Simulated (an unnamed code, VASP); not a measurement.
# GeS: VASP beside the unnamed code, part 2 of 2

Aim: how closely do two programs agree when they are given the same cell, functional and k mesh?

VASP 6.6.1 and the unnamed code.

So far. Step 2 (VASP: band structure, PBE0): Spin-orbit coupling is off here; it would split degenerate levels, and it lifts a valence top of Ge p states by about 0.1 eV.

## (3) the unnamed code: band structure, PBE0

Level of this step: the unnamed code beside VASP: Kohn-Sham DFT, plane waves, PBE0 (unnamed code).

The unnamed code runs on its default PAW (the set named soft_2) files.

The same cell, functional, mesh and smearing now go to the unnamed code, which takes its cutoff from its data sets.

input.yaml reads:

```yaml
crystal:
  lattice:
    - [10.481, 0.0, 0.0]
    - [0.0, 3.646, 0.0]
    - [0.0, 0.0, 4.299]
  atoms:
    - { symbol: Ge, position: [0.1221, 0.25, 0.1277] }
    - { symbol: Ge, position: [0.3779, 0.75, 0.6277] }
    - { symbol: Ge, position: [0.6221, 0.25, 0.3723] }
    - { symbol: Ge, position: [0.8779, 0.75, 0.8723] }
    - { symbol: S, position: [0.8495, 0.25, 0.5023] }
    - { symbol: S, position: [0.6505, 0.75, 0.0023] }
    - { symbol: S, position: [0.3495, 0.25, 0.9977] }
    - { symbol: S, position: [0.1505, 0.75, 0.4977] }
hamiltonian:
  xc: pbe0
  pseudopotentials: { kind: paw }
kpoints:
  mp_grid: { grid: [2, 4, 3] }
  band_path:
    path:
      - [0.0, 0.0, 0.0]
      - [0.0, 0.5, 0.0]
      - [0.0, 0.5, 0.5]
      - [0.0, 0.0, 0.4]
      - [0.1, 0.0, 0.0]
      - [0.5, 0.2, 0.0]
      - [0.5, 0.5, 0.2]
      - [0.5, 0.2, 0.5]
      - [0.5, 0.0, 0.2]
      - [0.4, 0.0, 0.5]
      - [0.1, 0.5, 0.0]
      - [0.5, 0.5, 0.5]
    npoints: 1
scf:
  occupations: { method: gaussian, width: 0.02 }
  n_extra_bands: 10
output:
  forces: true
  stress: true
  eigenvalues: true
```

Started as:

```console
$ dft run input.yaml --threads 4 --pin off --max-ram 9216MiB --backend cpu --events-out ev --progress --plain --runs-dir out
```

Numbers of over 12 decimals in the logs are rounded to 6 here.

Log:

```text
Warning: output.stress: scf.convergence.dr2_threshold = 1e-7 eV (the SCF's general default) is looser than the 8e-10 eV advised for a printed stress (1e-10 eV for each atom of the cell: 8). What an SCF threshold leaves in a stress goes as its square root, and in the free energy as the threshold itself, and one threshold admits the most on a small cell: [figures from the program's tests cut] Set scf.convergence.dr2_threshold to 8e-10 eV or tighter. The threshold is an SCF's pass mark: one that does not reach it within its budget of iterations ends unconverged, or closes short of it on a stop that the run arms, and scf.convergence.dr2_threshold's page says what that costs each kind of run
Warning: output.stress: scf.exx.energy_threshold = 1e-6 eV is looser than the 8e-8 eV advised for a stress under a hybrid functional (1e-8 eV for each atom of the cell: 8). Every SCF of the exchange loop can meet its threshold on dr2 while the loop round them stops early: no threshold on dr2 bounds what that leaves in the stress. Set scf.exx.energy_threshold to 8e-8 eV or tighter. The threshold is the loop's pass mark: a loop that does not reach it within its budget of cycles ends unconverged, and scf.exx.energy_threshold's page has the law
scf.n_extra_bands = 10 over 40 filled bands (N_el = 80.0): the run solves 50 bands
Engine: dft, aarch64-unknown-linux-gnu
Pseudopotentials: kind: paw
Pseudopotential: Ge, paw, valence charge 14, recommended cutoff 420 eV (normal), Ge.paw
Pseudopotential: S, paw, valence charge 6, recommended cutoff 420 eV (normal), S.paw
Functional definition: PBE0
  parameter a = 0.25
  parameter kappa = 0.804
  parameter beta = 0.066725
  exchange = (1 - a)*pbe_x(kappa = kappa, mu = beta*pi^2/3) + a*exact_x
  correlation = pbe_c(beta = beta)
Crystal: 8 atoms, lattice volume = 164.281 Å³
Basis set: ecut = 420 eV, 3225 PW (Γ), exchange–correlation on 144×50×60 points (8 copies of the dense FFT grid, shifted against one another)
Bands: 50, of which v1, the nominal top of the filled ones, is band 40 counted from 1 (39 counted from 0)
Symmetry: 8 space group operations
Space group: Pnma (ITA 62), of the structure as read, at distance tolerance 5.5e-5 Å
k-points: 12 of 24
Non-local potential: Ge, projectors of the file, l = 0: 2, l = 1: 2, l = 2: 3, l = 3: 1
Non-local potential: S, projectors of the file, l = 0: 2, l = 1: 2, l = 2: 2
PAW form: soft (Blöchl's): semilocal exchange-correlation on the pseudo side does not see the compensation charge
PAW frozen core: Ge, regenerated for the run's functional, and the local potential with it (the file was generated under x = pbe(κ = 0.804, μ = 0.219515), c = pbe(β = 0.066725))
PAW frozen core: S, regenerated for the run's functional, and the local potential with it (the file was generated under x = pbe(κ = 0.804, μ = 0.219515), c = pbe(β = 0.066725))
PAW one-centre angular grid: Ge, 590 points (default); XC on 64 Gauss nodes
PAW one-centre angular grid: S, 110 points (default); XC on 64 Gauss nodes
Initial density: superposition of atomic densities (neutral atoms: chi_scale 0, normalization atom), corrected by the library's trained network
Initial wavefunctions: pseudopotential atomic-orbital guess
Functional: x = pbe(κ = 0.804, μ = 0.219515), c = pbe(β = 0.066725), warm-up for x = 0.75 pbe(κ = 0.804, μ = 0.219515) + 0.25 exact, c = pbe(β = 0.066725)
SCF iter   1: F=—  HF=-20790.234248 eV  |F-HF|=—  |Δ(HF+E_count)|=         —  Δρ=1.80e-3  dr2=8.45e-3  ethr=1.77e-3  ⟨swp⟩=6.4  Hψ=2483  notcnv=0
preconditioner: auto → none  [insulator: Δε(μ)=1.098 eV  Ē_g=18.567 eV  σ=0.020 eV  W_gap=1.00  n_scr=44 (ndim 8)  ℏωp=25.9 eV  f_vac=0.000  D(μ)=0.00/eV (n_scr^D=0)]
iter 2 solved again at ethr=8.89e-7 eV; its pass at ethr=1.06e-5 eV (dr2=7.11e-4 eV) is discarded
SCF iter   2: F=—  HF=-20790.233525 eV  |F-HF|=—  |Δ(HF+E_count)|=   7.23e-4  Δρ=7.15e-4  dr2=7.15e-4  ethr=8.89e-7  ⟨swp⟩=2.3  Hψ=2892  notcnv=0
SCF iter   3: F=-20790.233902 eV  HF=-20790.233847 eV  |F-HF|=5.55e-5  |Δ(HF+E_count)|=   3.22e-4  Δρ=2.81e-4  dr2=1.14e-4  ethr=8.89e-7  ⟨swp⟩=3.0  Hψ=1255  notcnv=0
SCF 1 stopped early in 3 iterations: F = -20790.233902 eV  dr2 = 1.14e-4
  greatest PAW one-centre occupation: 0.998 electrons in one spin orbital (limit 2), on the Ge atom at site 2 (counted from 0), in its partial waves of l = 2
Initial density: handed on by an earlier stage of this run
Initial wavefunctions: those handed on with the density
Functional: x = 0.75 pbe(κ = 0.804, μ = 0.219515) + 0.25 exact, c = pbe(β = 0.066725)
Frozen-core exchange: fock
SCF iter   1: F=—  HF=-20796.119031 eV  |F-HF|=—  |Δ(HF+E_count)|=         —  Δρ=8.73e-3  dr2=5.66e-2  ethr=1.43e-6  ⟨swp⟩=7.7  Hψ=3107  notcnv=0
preconditioner: auto → none  [insulator: Δε(μ)=2.297 eV  Ē_g=11.452 eV  σ=0.020 eV  W_gap=1.00  n_scr=44 (ndim 8)  ℏωp=18.3 eV  f_vac=0.000  D(μ)=0.00/eV (n_scr^D=0)]
SCF iter   2: F=—  HF=-20796.078684 eV  |F-HF|=—  |Δ(HF+E_count)|=   4.03e-2  Δρ=2.56e-3  dr2=1.19e-2  ethr=1.43e-6  ⟨swp⟩=4.0  Hψ=2051  notcnv=0
SCF iter   3: F=—  HF=-20796.116342 eV  |F-HF|=—  |Δ(HF+E_count)|=   3.77e-2  Δρ=2.03e-3  dr2=4.00e-3  ethr=1.43e-6  ⟨swp⟩=4.0  Hψ=2190  notcnv=0
SCF iter   4: F=—  HF=-20796.115027 eV  |F-HF|=—  |Δ(HF+E_count)|=   1.32e-3  Δρ=5.53e-4  dr2=4.27e-4  ethr=1.43e-6  ⟨swp⟩=3.0  Hψ=1532  notcnv=0
SCF iter   5: F=—  HF=-20796.116091 eV  |F-HF|=—  |Δ(HF+E_count)|=   1.06e-3  Δρ=2.95e-4  dr2=1.46e-4  ethr=2.70e-7  ⟨swp⟩=4.1  Hψ=1383  notcnv=0
SCF iter   6: F=-20796.116054 eV  HF=-20796.116055 eV  |F-HF|=4.64e-7  |Δ(HF+E_count)|=   3.57e-5  Δρ=4.29e-5  dr2=1.42e-5  ethr=1.50e-7  ⟨swp⟩=3.0  Hψ=1282  notcnv=0
SCF 2 stopped early in 6 iterations: F = -20796.116054 eV  dr2 = 1.42e-5
  Residual-converged pass: ⟨swp⟩=4.0  Hψ=1923  notcnv=0  max |occ|·‖R‖ = 6.6e-6 eV (tolerance 6.7e-6 eV)  dr2=1.43e-5  dr2_onsite=2.70e-7  max |Δocc| = 0.0e0
hybrid outer 1: dexx = +4.613e-2 eV, tail = 1.64e-4 eV
Frozen-core exchange: fock
SCF iter   1: F=—  HF=-20796.115950 eV  |F-HF|=—  |Δ(HF+E_count)|=         —  Δρ=6.18e-5  dr2=6.36e-6  ethr=1.03e-6  ⟨swp⟩=4.7  Hψ=1363  notcnv=0
preconditioner: auto → none  [insulator: Δε(μ)=2.330 eV  Ē_g=11.462 eV  σ=0.020 eV  W_gap=1.00  n_scr=44 (ndim 8)  ℏωp=18.3 eV  f_vac=0.000  D(μ)=0.00/eV (n_scr^D=0)]
SCF iter   2: F=—  HF=-20796.115956 eV  |F-HF|=—  |Δ(HF+E_count)|=   6.78e-6  Δρ=3.01e-5  dr2=1.23e-6  ethr=6.23e-9  ⟨swp⟩=4.0  Hψ=1908  notcnv=0
SCF iter   3: F=—  HF=-20796.115957 eV  |F-HF|=—  |Δ(HF+E_count)|=   2.73e-7  Δρ=1.28e-5  dr2=2.02e-7  ethr=1.37e-9  ⟨swp⟩=3.3  Hψ=1262  notcnv=0  defer=1
SCF iter   4: F=—  HF=-20796.115957 eV  |F-HF|=—  |Δ(HF+E_count)|=   3.08e-8  Δρ=5.85e-6  dr2=2.83e-8  ethr=1.92e-10  ⟨swp⟩=3.1  Hψ=1398  notcnv=0
SCF iter   5: F=—  HF=-20796.115957 eV  |F-HF|=—  |Δ(HF+E_count)|=   8.00e-8  Δρ=1.82e-6  dr2=9.72e-9  ethr=2.81e-11  ⟨swp⟩=4.2  Hψ=1727  notcnv=0
SCF iter   6: F=-20796.115957 eV  HF=-20796.115957 eV  |F-HF|=3.78e-10  |Δ(HF+E_count)|=   4.41e-9  Δρ=5.35e-7  dr2=5.90e-10  ethr=1.05e-11  ⟨swp⟩=3.6  Hψ=1288  notcnv=0  defer=5
SCF 3 converged in 6 iterations: F = -20796.115957 eV  dr2 = 5.90e-10
  Residual-converged pass: ⟨swp⟩=3.0  Hψ=1430  notcnv=0  max |occ|·‖R‖ = 7.1e-7 eV (tolerance 8.9e-7 eV)  dr2=6.55e-10  dr2_onsite=2.52e-11  max |Δocc| = 0.0e0
hybrid outer 2: dexx = +8.284e-6 eV, tail = 1.18e-7 eV, Δε = 2.09e-3 eV (about 7.15e-5 eV left of the loop's levels), ΔF = 1.13e-2 eV/Å (tail 1.69e-3)
Frozen-core exchange: fock
SCF iter   1: F=—  HF=-20796.115957 eV  |F-HF|=—  |Δ(HF+E_count)|=         —  Δρ=2.40e-6  dr2=5.78e-9  ethr=7.38e-10  ⟨swp⟩=5.7  Hψ=1389  notcnv=0
SCF iter   2: F=-20796.115957 eV  HF=-20796.115957 eV  |F-HF|=3.13e-10  |Δ(HF+E_count)|=   1.47e-9  Δρ=5.83e-7  dr2=5.78e-10  ethr=6.69e-12  ⟨swp⟩=4.0  Hψ=1739  notcnv=0
SCF 4 converged in 2 iterations: F = -20796.115957 eV  dr2 = 5.78e-10
  Residual-converged pass: ⟨swp⟩=2.6  Hψ=968  notcnv=0  max |occ|·‖R‖ = 1.4e-6 eV (tolerance 1.4e-6 eV)  dr2=5.81e-10  dr2_onsite=5.60e-10  max |Δocc| = 0.0e0
  greatest PAW one-centre occupation: 0.998 electrons in one spin orbital (limit 2), on the Ge atom at site 3 (counted from 0), in its partial waves of l = 2
hybrid outer 3: dexx = +1.644e-9 eV, tail = 2.29e-9 eV, Δε = 7.83e-5 eV (about 2.18e-5 eV left of the loop's levels), ΔF = 5.28e-5 eV/Å (tail 1.80e-4)
NSCF: frozen V_eff on 12 k-points
hybrid SCF converged: 3 outer / 14 inner (+3 warm-up), last move |dexx| = 1.64e-9 eV, tail = 2.29e-9 eV
Stability not checked: this state was not tested for a lower state beside it, because the functional holds exact exchange (a hybrid, or Hartree-Fock), whose exchange loop this test does not read (fock_operator; see scf.lower_state_search)
Free energy (F): -20796.115957 eV
Frozen-core exchange: fock
Harris-Foulkes:  -20796.115957 eV  (|F-HF|=3.13e-10)
Internal energy: -20796.115957 eV  (E = F + TS)
E sigma→0 (E₀):  -20796.115957 eV
Fermi energy:    8.080392 eV
--- Per-component energies (eV) ---
  E_band       = -814.133733
  E_kinetic    = 860.531031
  E_local      = -10260.135990  (includes V_loc(G=0)·N_el)
  E_nonlocal   = 1774.995484
  E_hartree    = 4437.491202
  E_xc         = -530.964999
  E_vxc        = -468.670408  (∫ρ·V_xc dr)
  E_exx        = -294.867618  (= α·E_x^exact, valence–valence)
  E_paw        = -10331.126939  (= ΣΔE_a)
  E_vpaw       = -1006.102333  (= ΣTr[D̂ρ^β])
  E_aug_tail   = 0.001343  (compensation charges beyond the density's cutoff)
  E_ewald      = -6450.076537
  E_core_change = -1.962933  (= ΣΔE_core)
  E_smearing   = -0.000000  (= −TS)
  E_closure    = 0.000000  (closes the sum)
  Σ components = -20796.115957   (vs F -20796.115957, Δ=0.00e0)
--- Forces (eV/Å), atoms counted from 1 ---
  atom   1  Ge     0.11253278    -0.00000000     0.11026646
  atom   2  Ge    -0.11253278    -0.00000000     0.11026646
  atom   3  Ge     0.11253278     0.00000000    -0.11026646
  atom   4  Ge    -0.11253278     0.00000000    -0.11026646
  atom   5  S     -0.05334703    -0.00000000     0.11275515
  atom   6  S      0.05334703    -0.00000000     0.11275515
  atom   7  S     -0.05334703     0.00000000    -0.11275515
  atom   8  S      0.05334703     0.00000000    -0.11275515
  max |Σ_I F_I| component: 1.39e-17 eV/Å
--- Stress (GPa, compression-positive) ---
        0.510049      -0.000000       0.000000
       -0.000000       0.682230      -0.000000
        0.000000      -0.000000       0.246742
  P = ⅓ Tr σ = 0.4797 GPa (4.797 kbar)
--- Band table (eV; the first three rows and the last of 12) ---
  k-point 0: bands = [... 36 lower, 4.9180, 5.8462, 5.9149, 6.8627, 9.2454, 10.7905, 11.0533, 11.4045, ... 6 higher]
  k-point 1: bands = [... 36 lower, 5.0351, 6.3299, 6.5142, 6.9152, 9.7911, 10.1139, 10.2857, 10.8224, ... 6 higher]
  k-point 2: bands = [... 36 lower, 4.7285, 5.8986, 6.2140, 6.5357, 9.6916, 9.7711, 10.6164, 11.2465, ... 6 higher]
  k-point 11: bands = [... 36 lower, 5.1515, 5.1515, 5.1515, 5.1515, 11.2350, 11.2350, 11.2350, 11.2350, ... 6 higher]
```

Wall time 1.8 min (4 threads of Arm Neoverse V1, shared host); peak memory 2.1 GiB.

## (4) Comparison

Known differences besides the PAW data sets themselves: exact exchange at q = 0 is treated differently, which shows on coarse meshes; VASP keeps PBE cores, the unnamed code makes them for the functional; the cutoff is 420 eV in the unnamed code and 410 eV in VASP; VASP takes a coarser grid for exact exchange (PRECFOCK = Fast). Total energies have different zeros and are not compared.

Both answers:

| quantity | unnamed code | VASP | difference |
| --- | --- | --- | --- |
| gap over the path points (eV) | 2.339 | 2.339 | 0.000 |

Forces (eV/Å; atoms numbered as in POSCAR):

| atom | unnamed code x, y, z | VASP x, y, z |
| --- | --- | --- |
| Ge1 | 0.113, 0.000, 0.110 | 0.118, 0.000, 0.088 |
| Ge2 | -0.113, 0.000, 0.110 | -0.118, 0.000, 0.088 |
| Ge3 | 0.113, 0.000, -0.110 | 0.118, 0.000, -0.088 |
| Ge4 | -0.113, 0.000, -0.110 | -0.118, 0.000, -0.088 |
| S5 | -0.053, 0.000, 0.113 | -0.040, 0.000, 0.092 |
| S6 | 0.053, 0.000, 0.113 | 0.040, 0.000, 0.092 |
| S7 | -0.053, 0.000, -0.113 | -0.040, 0.000, -0.092 |
| S8 | 0.053, 0.000, -0.113 | 0.040, 0.000, -0.092 |

Levels at points of the path, from each program's valence-band top (eV; 4 filled, then empty):

| k (reciprocal lattice) | unnamed code | VASP |
| --- | --- | --- |
| 0.000 0.000 0.000 | -1.99 -1.06 -0.99 -0.04 2.34 3.88 4.15 | -2.00 -1.09 -0.97 -0.05 2.34 3.92 4.17 |
| 0.000 0.500 0.000 | -1.65 -1.65 -1.24 -1.24 2.77 2.77 2.88 | -1.65 -1.65 -1.26 -1.26 2.79 2.79 2.90 |
| 0.000 0.500 0.500 | -2.53 -2.53 -1.66 -1.66 4.57 4.57 4.76 | -2.52 -2.52 -1.64 -1.64 4.56 4.56 4.75 |
| 0.000 0.000 0.400 | -1.66 -0.43 -0.34 0.00 2.73 3.41 3.52 | -1.67 -0.43 -0.36 0.00 2.73 3.42 3.55 |
| 0.100 0.000 0.000 | -2.00 -1.18 -0.96 -0.06 2.47 3.86 4.10 | -2.01 -1.18 -0.98 -0.07 2.47 3.89 4.12 |
| 0.500 0.200 0.000 | -2.05 -2.05 -0.41 -0.41 3.47 3.47 4.62 | -2.07 -2.07 -0.43 -0.43 3.50 3.50 4.65 |
| 0.500 0.500 0.200 | -1.71 -1.71 -1.71 -1.71 3.63 3.63 3.63 | -1.69 -1.69 -1.69 -1.69 3.60 3.60 3.60 |
| 0.500 0.200 0.500 | -1.24 -1.24 -1.17 -1.17 4.37 4.37 4.67 | -1.22 -1.22 -1.14 -1.14 4.35 4.35 4.66 |
| 0.500 0.000 0.200 | -1.44 -1.44 -0.81 -0.81 3.70 3.70 4.08 | -1.43 -1.43 -0.80 -0.80 3.68 3.68 4.07 |
| 0.400 0.000 0.500 | -0.86 -0.86 -0.08 -0.08 2.89 2.89 3.77 | -0.83 -0.83 -0.06 -0.06 2.88 2.88 3.76 |

The forces differ by 14 meV/Å r.m.s., which is 18.9 % of the r.m.s. force of 0.07 eV/Å (both taken over all components). Among the levels compared (up to four filled and three empty ones at each point), filled levels agree within 35 meV and empty ones within 34 meV.

## (5) Further runs

The difference is large enough to ask for its cause, so further runs change the set-up of one program at a time, as the table lists.

| run | r.m.s. force difference (meV/Å) |
| --- | --- |
| as above | 14 |
| cores kept as stored, as VASP does | 15 |
| unnamed code's larger PAW set (cutoff 580 eV) | 13 |

Wall times of the further runs, in the table's order: the unnamed code 1.8 min and the unnamed code 7.4 min, on 4 threads of Arm Neoverse V1, shared host.

## (6) Summary of results

```json
{
 "r.m.s. force difference (band structure, PBE0)": "14 meV/Å"
}
```

In words: The r.m.s. force difference is 14 meV/Å (band structure, PBE0), beyond the 12 meV/Å picked in this series as the mark of a large difference. For band structure, PBE0: no further run halves the r.m.s. force difference; only the unnamed code's side was varied. 1 further run on this material is not shown. How closely two codes agree says nothing of how well the functional describes the real material.

[Lines on the potential files, build, host, timing and source positions are cut from VASP's logs without a mark.]

[Logs are printed without paths, hosts, clocks, repeated set-up lines and the standing remarks that a program may print on its own settings, such as how far it seeks lower states.]

[Hosts, paths, dates, database ids (printed as entryN), source tags and the programs' standing remarks are cut or masked in the printed files.]
